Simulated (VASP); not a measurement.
# AlFe (Pm-3m) in VASP: a series of runs, part 2 of 2

VASP 6.6.1.

### Step 3. Relaxation of cell and atoms, PBEsol, collinear spin, ferromagnetic start

File INCAR:

```
SYSTEM = AlFe
PREC = Accurate ; ENCUT = 600
EDIFF = 1E-6 ; ISMEAR = 0
SIGMA = 0.1 ; LREAL = .False.
LASPH = .True. ; NELM = 150
ALGO = Normal ; ISIF = 3
LWAVE = .False. ; LCHARG = .False.
ISPIN = 2 ; MAGMOM = 0 0.79
LORBIT = 11 ; LMAXMIX = 4
GGA = PS ; IBRION = 2
NSW = 100 ; EDIFFG = -0.005
```

File KPOINTS:

```
Automatic mesh
0
Gamma
  14 14 14
  0 0 0
```

File POSCAR:

```
AlFe
1.0
    2.8432578876      0.0000000000      0.0000000000
    0.0000000000      2.8432578876      0.0000000000
    0.0000000000      0.0000000000      2.8432578876
Al Fe
1 1
Direct
    0.0000000000      0.0000000000      0.0000000000
    0.5000000000      0.5000000000      0.5000000000
```

Potentials or basis: VASP PAW PBE potentials, release 64 (Al, Fe).

Command:

```
$ cat potpaw_PBE.64/Al/POTCAR potpaw_PBE.64/Fe/POTCAR > POTCAR
$ mpirun -np 1 vasp_std > vasp.out
```

OUTCAR:

```text
SYSTEM = AlFe
   PREC = Accurate
   ENCUT = 600
   EDIFF = 1E-6
   ISMEAR = 0
   LREAL = .False.
   LASPH = .True.
   NELM = 150
   ISIF = 3
   ISPIN = 2
   LORBIT = 11
   GGA = PS
   IBRION = 2
   NSW = 100
   EDIFFG = -0.005

 ion  position               nearest neighbor table
   1  0.000  0.000  0.000-   2 2.46   2 2.46   2 2.46   2 2.46   2 2.46   2 2.46   2 2.46   2 2.46

   2  0.500  0.500  0.500-   1 2.46   1 2.46   1 2.46   1 2.46   1 2.46   1 2.46   1 2.46   1 2.46

  LATTYP: Found a simple cubic cell.
 ALAT       =     2.8432578876

  Lattice vectors:

 A1 = (   2.8432578876,   0.0000000000,   0.0000000000)
 A2 = (   0.0000000000,   2.8432578876,   0.0000000000)
 A3 = (   0.0000000000,   0.0000000000,   2.8432578876)

Analysis of symmetry for initial positions (statically):
=====================================================================
 Subroutine PRICEL returns:
 Original cell was already a primitive cell.

 Routine SETGRP: Setting up the symmetry group for a
 simple cubic supercell.

 Subroutine GETGRP returns: Found 48 space group operations
 (whereof 48 operations were pure point group operations)
 out of a pool of 48 trial point group operations.

The static configuration has the point symmetry O_h .

Analysis of symmetry for dynamics (positions and initial velocities):
=====================================================================
 Subroutine PRICEL returns:
 Original cell was already a primitive cell.

 Routine SETGRP: Setting up the symmetry group for a
 simple cubic supercell.

 Subroutine GETGRP returns: Found 48 space group operations
 (whereof 48 operations were pure point group operations)
 out of a pool of 48 trial point group operations.

The dynamic configuration has the point symmetry O_h .

Analysis of structural, dynamic, and magnetic symmetry:
=====================================================================
 Subroutine PRICEL returns:
 Original cell was already a primitive cell.

 Routine SETGRP: Setting up the symmetry group for a
 simple cubic supercell.

 Subroutine GETGRP returns: Found 48 space group operations
 (whereof 48 operations were pure point group operations)
 out of a pool of 48 trial point group operations.

The overall configuration has the point symmetry O_h .

 Subroutine INISYM returns: Found 48 space group operations
 (whereof 48 operations are pure point group operations),
 and found     1 'primitive' translations

----------------------------------------------------------------------------------------

                                     Primitive cell

  volume of cell :      22.9852

  direct lattice vectors                    reciprocal lattice vectors
     2.843257888  0.000000000  0.000000000     0.351709215  0.000000000  0.000000000
     0.000000000  2.843257888  0.000000000     0.000000000  0.351709215  0.000000000
     0.000000000  0.000000000  2.843257888     0.000000000  0.000000000  0.351709215

  length of vectors
     2.843257888  2.843257888  2.843257888     0.351709215  0.351709215  0.351709215

  position of ions in fractional coordinates (direct lattice)
     0.000000000  0.000000000  0.000000000
     0.500000000  0.500000000  0.500000000

  ion indices of the primitive-cell ions
   primitive index   ion index
                 1           1
                 2           2

[... 69 lines left out ...]
   ENCUT  =  600.0 eV  44.10 Ry    6.64 a.u.   5.68  5.68  5.68*2*pi/ulx,y,z
   NELM   =    150;   NELMIN=  2; NELMDL= -5     # of ELM steps
   EDIFF  = 0.1E-05   stopping-criterion for ELM
   LREAL  =      F    real-space projection
   EDIFFG = -.5E-02   stopping-criterion for IOM
   NSW    =    100    number of steps for IOM
   IBRION =      2    ionic relax: 0-MD 1-quasi-New 2-CG
   NFREE  =      1    steps in history (QN), initial steepest desc. (CG)
   ISIF   =      3    stress and relaxation
   ISYM   =      2    0-nonsym 1-usesym 2-fastsym
   POTIM  = 0.5000    time-step for ionic-motion
   TEBEG  =    0.0;   TEEND  =   0.0 temperature during run
   PSTRESS=    0.0 pullay stress
   NELECT =      11.0000    total number of electrons
   NUPDOWN=      -1.0000    fix difference up-down
   EMIN   =  10.00;   EMAX   =-10.00  energy-range for DOS
   EFERMI =   0.00;   METHOD = LEGACY
   ISMEAR =     0;   SIGMA  =   0.10  broadening in eV -4-tet -1-fermi 0-gaus
   EFERMI_NEDOS =   21; number of points for ismear=-14 and -15
   IALGO  =     38    algorithm
   IMIX   =      4    mixing-type and parameters
     AMIX     =   0.40;   BMIX     =  1.00
     AMIX_MAG =   1.60;   BMIX_MAG =  1.00
  volume/ion in A,a.u.               =      11.49        77.56
  Fermi-wavevector in a.u.,A,eV,Ry     =   1.280529  2.419849 22.310220  1.639755
  Thomas-Fermi vector in A             =   2.412952
   LORBIT       =     11    0 simple, 1 ext, 2 COOP (PROOUT), +10 PAW based schemes
   GGA     = PS    functional components
   LHFCALC =     F    Hartree Fock is set to
   AEXX    =    0.0000 exact exchange contribution
   IVDW    =     0    specifies the selected vdW correction
   LEPSILON=     F    determine dielectric tensor
   LRPA    =     F    only Hartree local field effects (RPA)
 conjugate gradient relaxation of ions
 spin polarized calculation
 Gauss-broadening in eV      SIGMA  =   0.10
  energy-cutoff  :      600.00
  volume of cell :       22.99
 maximum number of plane-waves:       784
 NGX is ok and might be reduce to    24
   NGX = 11   NGY = 11   NGZ = 11

--------------------------------------- Ionic step        1  -------------------------------------------

 number of electron      11.0000004 magnetization       0.6550927

 Free energy of the ion-electron system (eV)
  ---------------------------------------------------
  ext. energy  EPLUGINS =         0.00000000
  ---------------------------------------------------
  free energy    TOTEN  =       -13.73560610 eV

  energy without entropy =      -13.72516817  energy(sigma->0) =      -13.73038714

------------------------ aborting loop because EDIFF is reached ----------------------------------------

  FORCE on cell =-STRESS in cart. coord.  units (eV):
  Direction    XX          YY          ZZ          XY          YZ          ZX
  --------------------------------------------------------------------------------------
  -------------------------------------------------------------------------------------
  Total        0.0738727      0.0738727      0.0738727      0.0000000     -0.0000000     -0.0000000
  in kB        5.1492713      5.1492713      5.1492713      0.0000000     -0.0000000     -0.0000000
  external PRESSURE =       5.1492713 kB  Pullay stress =       0.0000000 kB
[... 59 lines left out ...]
--------------------------------------- Ionic step        3  -------------------------------------------

 number of electron      11.0000003 magnetization       0.6573319

 Free energy of the ion-electron system (eV)
  ---------------------------------------------------
  ext. energy  EPLUGINS =         0.00000000
  ---------------------------------------------------
  free energy    TOTEN  =       -13.73570595 eV

  energy without entropy =      -13.72521027  energy(sigma->0) =      -13.73045811

 E-fermi :   8.1971     XC(G=0): -12.4023

 val. band max:        8.1936662350   @ k =   0.1429   0.1429   0.1429
 cond. band min:       8.2063906004   @ k =   0.4286   0.3571   0.3571
 fundamental gap:      0.0127243655
 Fermi energy:         8.1970715147

 spin component 1

 k-point     1 :       0.0000    0.0000    0.0000
  band No.  band energies     occupation
      1      -2.3720      1.00000
      2       5.5814      1.00000
      3       5.5814      1.00000
      4       7.8898      0.99999
      5       7.8898      0.99999
      6       7.8898      0.99999
      7      14.7404      0.00000
      8      14.7404      0.00000
      9      14.7404      0.00000
[... 265 lines left out ...]
 k-point    24 :       0.3571    0.2143    0.0000
  band No.  band energies     occupation
      1       0.7293      1.00000
      2       4.5485      1.00000
      3       6.0927      1.00000
      4       6.7984      1.00000
      5       7.1387      1.00000
      6       7.6138      1.00000
      7       9.6400      0.00000
      8      13.4464      0.00000
      9      17.2492      0.00000

 [... further k-points ...]

 spin component 2

 k-point     1 :       0.0000    0.0000    0.0000
  band No.  band energies     occupation
      1      -2.3493      1.00000
      2       5.9354      1.00000
      3       5.9354      1.00000
      4       8.6497      0.00000
      5       8.6497      0.00000
      6       8.6497      0.00000
      7      14.7824      0.00000
      8      14.7824      0.00000
      9      14.7824      0.00000
[... 305 lines left out ...]
  FREE ENERGIE OF THE ION-ELECTRON SYSTEM (eV)
  ---------------------------------------------------
  free  energy   TOTEN  =       -13.7357059485 eV

  energy  without entropy=      -13.7252102727  energy(sigma->0) =      -13.73045811

 reached required accuracy - stopping structural energy minimisation

 total charge

# of ion       s       p       d       tot
------------------------------------------
    1        0.403   0.450   0.000   0.853
    2        0.446   0.527   6.520   7.493
--------------------------------------------------
tot          0.849   0.977   6.520   8.346

 magnetization (x)

# of ion       s       p       d       tot
------------------------------------------
    1       -0.007  -0.014   0.000  -0.021
    2       -0.001   0.007   0.683   0.689
--------------------------------------------------
tot         -0.008  -0.007   0.683   0.668
```

OSZICAR:

```text
N       E                     dE             d eps       ncg     rms          rms(c)
DAV:   1     0.333887278103E+02    0.33389E+02   -0.50839E+03  4336   0.133E+03
DAV:   2    -0.145123747921E+02   -0.47901E+02   -0.46186E+02  4337   0.188E+02
DAV:   3    -0.158302078259E+02   -0.13178E+01   -0.12847E+01  5215   0.417E+01
[... 21 lines left out ...]
DAV:   1    -0.137366129802E+02   -0.10032E-02   -0.17125E-02  4510   0.257E+00    0.277E-01
DAV:   2    -0.137372925092E+02   -0.67953E-03   -0.33257E-02  5050   0.290E+00    0.328E-01
DAV:   3    -0.137357213971E+02    0.15711E-02   -0.12032E-02  5055   0.176E+00    0.349E-02
DAV:   4    -0.137357076855E+02    0.13712E-04   -0.42894E-05  4471   0.643E-02    0.194E-02
DAV:   5    -0.137357059108E+02    0.17746E-05   -0.53992E-06  4049   0.292E-02    0.320E-03
DAV:   6    -0.137357059485E+02   -0.37701E-07   -0.31217E-07  2193   0.610E-03
   3 F= -.13735706E+02 E0= -.13730458E+02  d E =-.998520E-04  mag=     0.6574
```

Run time: 53 s. Hardware: 1 thread of AMD EPYC 9R45 (Zen 5), shared host; peak memory 0.17 GiB.

Results:

* Free energy: -13.7357 eV
* Relaxed volume: 11.52 Å³/atom
* Relaxed cell: a = 2.846 Å, b = 2.846 Å, c = 2.846 Å, α = 90.00°, β = 90.00°, γ = 90.00°
* Space group after relaxing (to 0.1 Å): Pm-3m (No. 221)
* Energy gained by relaxing: 0.0 meV/atom
* Ionic steps: 3
* Pressure after relaxing: 0.0 GPa
* Net moment: 0.66 μB per cell
* Site moments: Al -0.02; Fe +0.69 μB
* Valence electrons inside the program's atomic spheres: Al 0.85; Fe 7.49

Final structure:
```
Al Fe
1.0
     2.84584    0.00000    0.00000
     0.00000    2.84584    0.00000
     0.00000    0.00000    2.84584
Al Fe
1 1
Direct
  0.00000 0.00000 0.00000
  0.50000 0.50000 0.50000
```

Caveat: the PAW data sets were made with another functional, which shifts forces and pressure a little.
